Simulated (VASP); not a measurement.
# GdTl (Pm-3m) in VASP: single point with PBEsol+U

Aim: the single point of GdTl with PBEsol+U.

All numbers are computed with VASP 6.6.1; they aren't measurements. Logs are shortened: lines on timing, memory, paths and dates and some standing lists are left out, and cuts for length are marked.

### 1 The cell of the first run

Symmetry: Pm-3m, No. 221, cubic system. Conventional cell: a = 3.814 Å, b = 3.814 Å, c = 3.814 Å, α = 90.00°, β = 90.00°, γ = 90.00°. Within 4.3 Å of Gd (site symmetry m-3m) lie 8 Tl at 3.30 Å and 6 Gd at 3.81 Å. Within 4.3 Å of Tl (site symmetry m-3m) lie 8 Gd at 3.30 Å and 6 Tl at 3.81 Å.

### 2 Single point, PBEsol+U, collinear spin, ferromagnetic start

Input file INCAR:

```
PREC = Accurate
ENCUT = 520
EDIFF = 1E-6
ISMEAR = -1
SIGMA = 0.1
LREAL = F
LASPH = T
NELM = 150
ALGO = Normal
ISIF = 2
LWAVE = F
LCHARG = T
ISPIN = 2
MAGMOM = 7 0
LORBIT = 11
LMAXMIX = 6
LDAU = T
LDAUTYPE = 2
LDAUL = 3 -1
LDAUU = 6 0
LDAUJ = 0 0
LDAUPRINT = 1
GGA = PS
LELF = T
LVHAR = T
NBANDS = 26
```

Input file KPOINTS:

```
regular mesh
0
Gamma
  10 10 10
```

Input file POSCAR:

```
GdTl
1.0
    3.8135648500      0.0000000000      0.0000000000
    0.0000000000      3.8135648500      0.0000000000
    0.0000000000      0.0000000000      3.8135648500
Gd Tl
1 1
Direct
    0.0000000000      0.0000000000      0.0000000000
    0.5000000000      0.5000000000      0.5000000000
```

Potentials or basis: VASP PAW PBE potentials, release 64 (Gd, Tl_d).

Run with:

```bash
cat potpaw_PBE.64/Gd/POTCAR potpaw_PBE.64/Tl_d/POTCAR > POTCAR
mpirun -np 1 vasp_std > vasp.out
```

OUTCAR:

```text
PREC = Accurate
   ENCUT = 520
   EDIFF = 1E-6
   ISMEAR = -1
   LREAL = F
   LASPH = T
   NELM = 150
   ISIF = 2
   ISPIN = 2
   LORBIT = 11
   GGA = PS

 ion  position               nearest neighbor table
   1  0.000  0.000  0.000-   2 3.30   2 3.30   2 3.30   2 3.30   2 3.30   2 3.30   2 3.30   2 3.30

   2  0.500  0.500  0.500-   1 3.30   1 3.30   1 3.30   1 3.30   1 3.30   1 3.30   1 3.30   1 3.30

  LATTYP: Found a simple cubic cell.
 ALAT       =     3.8135648500

  Lattice vectors:

 A1 = (   3.8135648500,   0.0000000000,   0.0000000000)
 A2 = (   0.0000000000,   3.8135648500,   0.0000000000)
 A3 = (   0.0000000000,   0.0000000000,   3.8135648500)

Analysis of symmetry for initial positions (statically):
=====================================================================
 Subroutine PRICEL returns:
 Original cell was already a primitive cell.

 Routine SETGRP: Setting up the symmetry group for a
 simple cubic supercell.

 Subroutine GETGRP returns: Found 48 space group operations
 (whereof 48 operations were pure point group operations)
 out of a pool of 48 trial point group operations.

The static configuration has the point symmetry O_h .

Analysis of symmetry for dynamics (positions and initial velocities):
=====================================================================
 Subroutine PRICEL returns:
 Original cell was already a primitive cell.

 Routine SETGRP: Setting up the symmetry group for a
 simple cubic supercell.

 Subroutine GETGRP returns: Found 48 space group operations
 (whereof 48 operations were pure point group operations)
 out of a pool of 48 trial point group operations.

The dynamic configuration has the point symmetry O_h .

Analysis of structural, dynamic, and magnetic symmetry:
=====================================================================
[... 185 lines left out ...]
  o =  0.9898  v =  0.7906 -0.0000  0.6124  0.0000  0.0001 -0.0000 -0.0001  0.0000  0.0000  0.0000  0.0000  0.0000  0.0000  0.0000      0.0000  0.0000  0.0000  0.0000  0.0000  0.0000  0.0000  0.0000  0.0000  0.0000  0.0000  0.0000  0.0000  0.0000
  o =  0.9898  v = -0.0000  0.0000 -0.0000  0.9999  0.0090 -0.0000 -0.0117  0.0000  0.0000  0.0000  0.0000  0.0000  0.0000  0.0000      0.0000  0.0000  0.0000  0.0000  0.0000  0.0000  0.0000  0.0000  0.0000  0.0000  0.0000  0.0000  0.0000  0.0000
  o =  0.9904  v =  0.0000  1.0000 -0.0000 -0.0000 -0.0000 -0.0000 -0.0000  0.0000  0.0000  0.0000  0.0000  0.0000  0.0000  0.0000      0.0000  0.0000  0.0000  0.0000  0.0000  0.0000  0.0000  0.0000  0.0000  0.0000  0.0000  0.0000  0.0000  0.0000
  o =  0.9906  v =  0.0002  0.0000 -0.0002 -0.0000  0.7859  0.1088  0.6087  0.0000  0.0000  0.0000  0.0000  0.0000  0.0000  0.0000      0.0000  0.0000  0.0000  0.0000  0.0000  0.0000  0.0000  0.0000  0.0000  0.0000  0.0000  0.0000  0.0000  0.0000
  o =  0.9906  v = -0.6124  0.0000  0.7906  0.0000  0.0002 -0.0001  0.0002  0.0000  0.0000  0.0000  0.0000  0.0000  0.0000  0.0000      0.0000  0.0000  0.0000  0.0000  0.0000  0.0000  0.0000  0.0000  0.0000  0.0000  0.0000  0.0000  0.0000  0.0000
  o =  0.9906  v = -0.0001  0.0000  0.0001  0.0000 -0.0860  0.9941 -0.0666  0.0000  0.0000  0.0000  0.0000  0.0000  0.0000  0.0000      0.0000  0.0000  0.0000  0.0000  0.0000  0.0000  0.0000  0.0000  0.0000  0.0000  0.0000  0.0000  0.0000  0.0000

 number of electron      30.9999993 magnetization       7.4222242

 Free energy of the ion-electron system (eV)
  ---------------------------------------------------
  ext. energy  EPLUGINS =         0.00000000
  ---------------------------------------------------
  free energy    TOTEN  =       -15.20541659 eV

  energy without entropy =      -15.15554265  energy(sigma->0) =      -15.18047962

 E-fermi :   5.5243     XC(G=0): -10.7569

 val. band max:        5.4987281371   @ k =   0.4000   0.4000   0.3000
 cond. band min:       5.5252853959   @ k =   0.5000   0.4000   0.1000
 fundamental gap:      0.0265572588
 Fermi energy:         5.5242517415

 spin component 1

 k-point     1 :       0.0000    0.0000    0.0000
  band No.  band energies     occupation
      1     -40.3402      1.00000
      2     -17.5837      1.00000
      3     -17.5837      1.00000
      4     -17.5837      1.00000
      5      -6.0680      1.00000
      6      -6.0680      1.00000
[... 1385 lines left out ...]
     25      12.7783      0.00000
     26      14.6860      0.00000

 [... further k-points ...]

------------------------ aborting loop because EDIFF is reached ----------------------------------------

  FORCE on cell =-STRESS in cart. coord.  units (eV):
  Direction    XX          YY          ZZ          XY          YZ          ZX
  --------------------------------------------------------------------------------------
  -------------------------------------------------------------------------------------
  Total       -0.5378049     -0.5378049     -0.5378049     -0.0000000     -0.0000000      0.0000000
  in kB      -15.5360975    -15.5360975    -15.5360975     -0.0000000     -0.0000000      0.0000000
  external PRESSURE =     -15.5360975 kB  Pullay stress =       0.0000000 kB

 VOLUME and BASIS-vectors are now :
 -----------------------------------------------------------------------------
  energy-cutoff  :      520.00
  volume of cell :       55.46
      direct lattice vectors                 reciprocal lattice vectors
     3.813564850  0.000000000  0.000000000     0.262221842  0.000000000  0.000000000
     0.000000000  3.813564850  0.000000000     0.000000000  0.262221842  0.000000000
     0.000000000  0.000000000  3.813564850     0.000000000  0.000000000  0.262221842

 POSITION                                       TOTAL-FORCE (eV/Angst)
 -----------------------------------------------------------------------------------
      0.00000      0.00000      0.00000         0.000000      0.000000      0.000000
      1.90678      1.90678      1.90678         0.000000      0.000000      0.000000
 -----------------------------------------------------------------------------------
    total drift:                                0.000000      0.000000      0.000000

  FREE ENERGIE OF THE ION-ELECTRON SYSTEM (eV)
  ---------------------------------------------------
  free  energy   TOTEN  =       -15.2054165878 eV

  energy  without entropy=      -15.1555426484  energy(sigma->0) =      -15.18047962

 total charge

# of ion       s       p       d       f       tot
--------------------------------------------------
    1        2.039   5.577   0.574   6.941  15.131
    2        1.076   0.672   9.598   0.000  11.347
--------------------------------------------------
tot          3.115   6.249  10.172   6.941  26.478

 magnetization (x)

# of ion       s       p       d       f       tot
--------------------------------------------------
    1        0.000  -0.074   0.182   6.912   7.021
    2       -0.011  -0.015   0.006   0.000  -0.020
--------------------------------------------------
tot         -0.011  -0.089   0.189   6.912   7.000
```

OSZICAR:

```text
N       E                     dE             d eps       ncg     rms          rms(c)
DAV:   1     0.199963928889E+03    0.19996E+03   -0.12790E+04  8160   0.606E+03
DAV:   2     0.156969776591E+02   -0.18427E+03   -0.16068E+03  8074   0.481E+02
DAV:   3    -0.740612573123E+01   -0.23103E+02   -0.22661E+02  8910   0.133E+02
DAV:   4    -0.952829328124E+01   -0.21222E+01   -0.21076E+01 11316   0.294E+01
DAV:   5    -0.963515474898E+01   -0.10686E+00   -0.10664E+00 10478   0.701E+00    0.382E+01
DAV:   6    -0.153542961434E+02   -0.57191E+01   -0.13392E+01  7690   0.115E+02    0.673E+01
DAV:   7    -0.150952345393E+02    0.25906E+00   -0.66467E-01  9488   0.102E+01    0.516E+01
DAV:   8    -0.151281035191E+02   -0.32869E-01   -0.12185E-01  9558   0.664E+00    0.304E+01
DAV:   9    -0.152050797032E+02   -0.76976E-01   -0.22409E-01  8422   0.848E+00    0.682E+00
DAV:  10    -0.152029116188E+02    0.21681E-02   -0.29620E-02  8790   0.116E+00    0.590E+00
DAV:  11    -0.152038515202E+02   -0.93990E-03   -0.40502E-03  9304   0.798E-01    0.179E+00
DAV:  12    -0.152054785850E+02   -0.16271E-02   -0.18496E-03  9580   0.615E-01    0.807E-01
DAV:  13    -0.152054187232E+02    0.59862E-04   -0.37644E-04  8312   0.296E-01    0.229E-01
DAV:  14    -0.152054147994E+02    0.39238E-05   -0.98325E-05  9080   0.105E-01    0.230E-01
DAV:  15    -0.152054165527E+02   -0.17533E-05   -0.15967E-05  8846   0.556E-02    0.490E-02
DAV:  16    -0.152054165878E+02   -0.35065E-07   -0.13947E-06  6120   0.187E-02
   1 F= -.15205417E+02 E0= -.15180480E+02  d E =-.498739E-01  mag=     7.4223
```

It took 2.1 min on 1 thread of AMD EPYC 7R13 (Zen 3), shared host; peak memory 0.25 GiB.

What came out:

| Property | Result |
| --- | --- |
| Free energy | -15.2054 eV |
| Pressure | -1.6 GPa |
| Net moment | 7.42 μB per cell |
| Site moments | Gd +7.02; Tl -0.02 μB |
| Valence electrons inside the program's atomic spheres | Gd 15.13; Tl 11.35 |

Eigenvalues of the final occupation matrices:
```tsv
site	spin	trace	eigenvalues
site 1 f	1	6.93	0.99 0.99 0.99 0.99 0.99 0.99 0.99
site 1 f	2	0.01	0.00 0.00 0.00 0.00 0.00 0.00 0.00
```

Caveat: the PAW data sets were made with another functional, which shifts forces and pressure a little; spin-orbit coupling is left out, which moves the levels of the heavy elements.
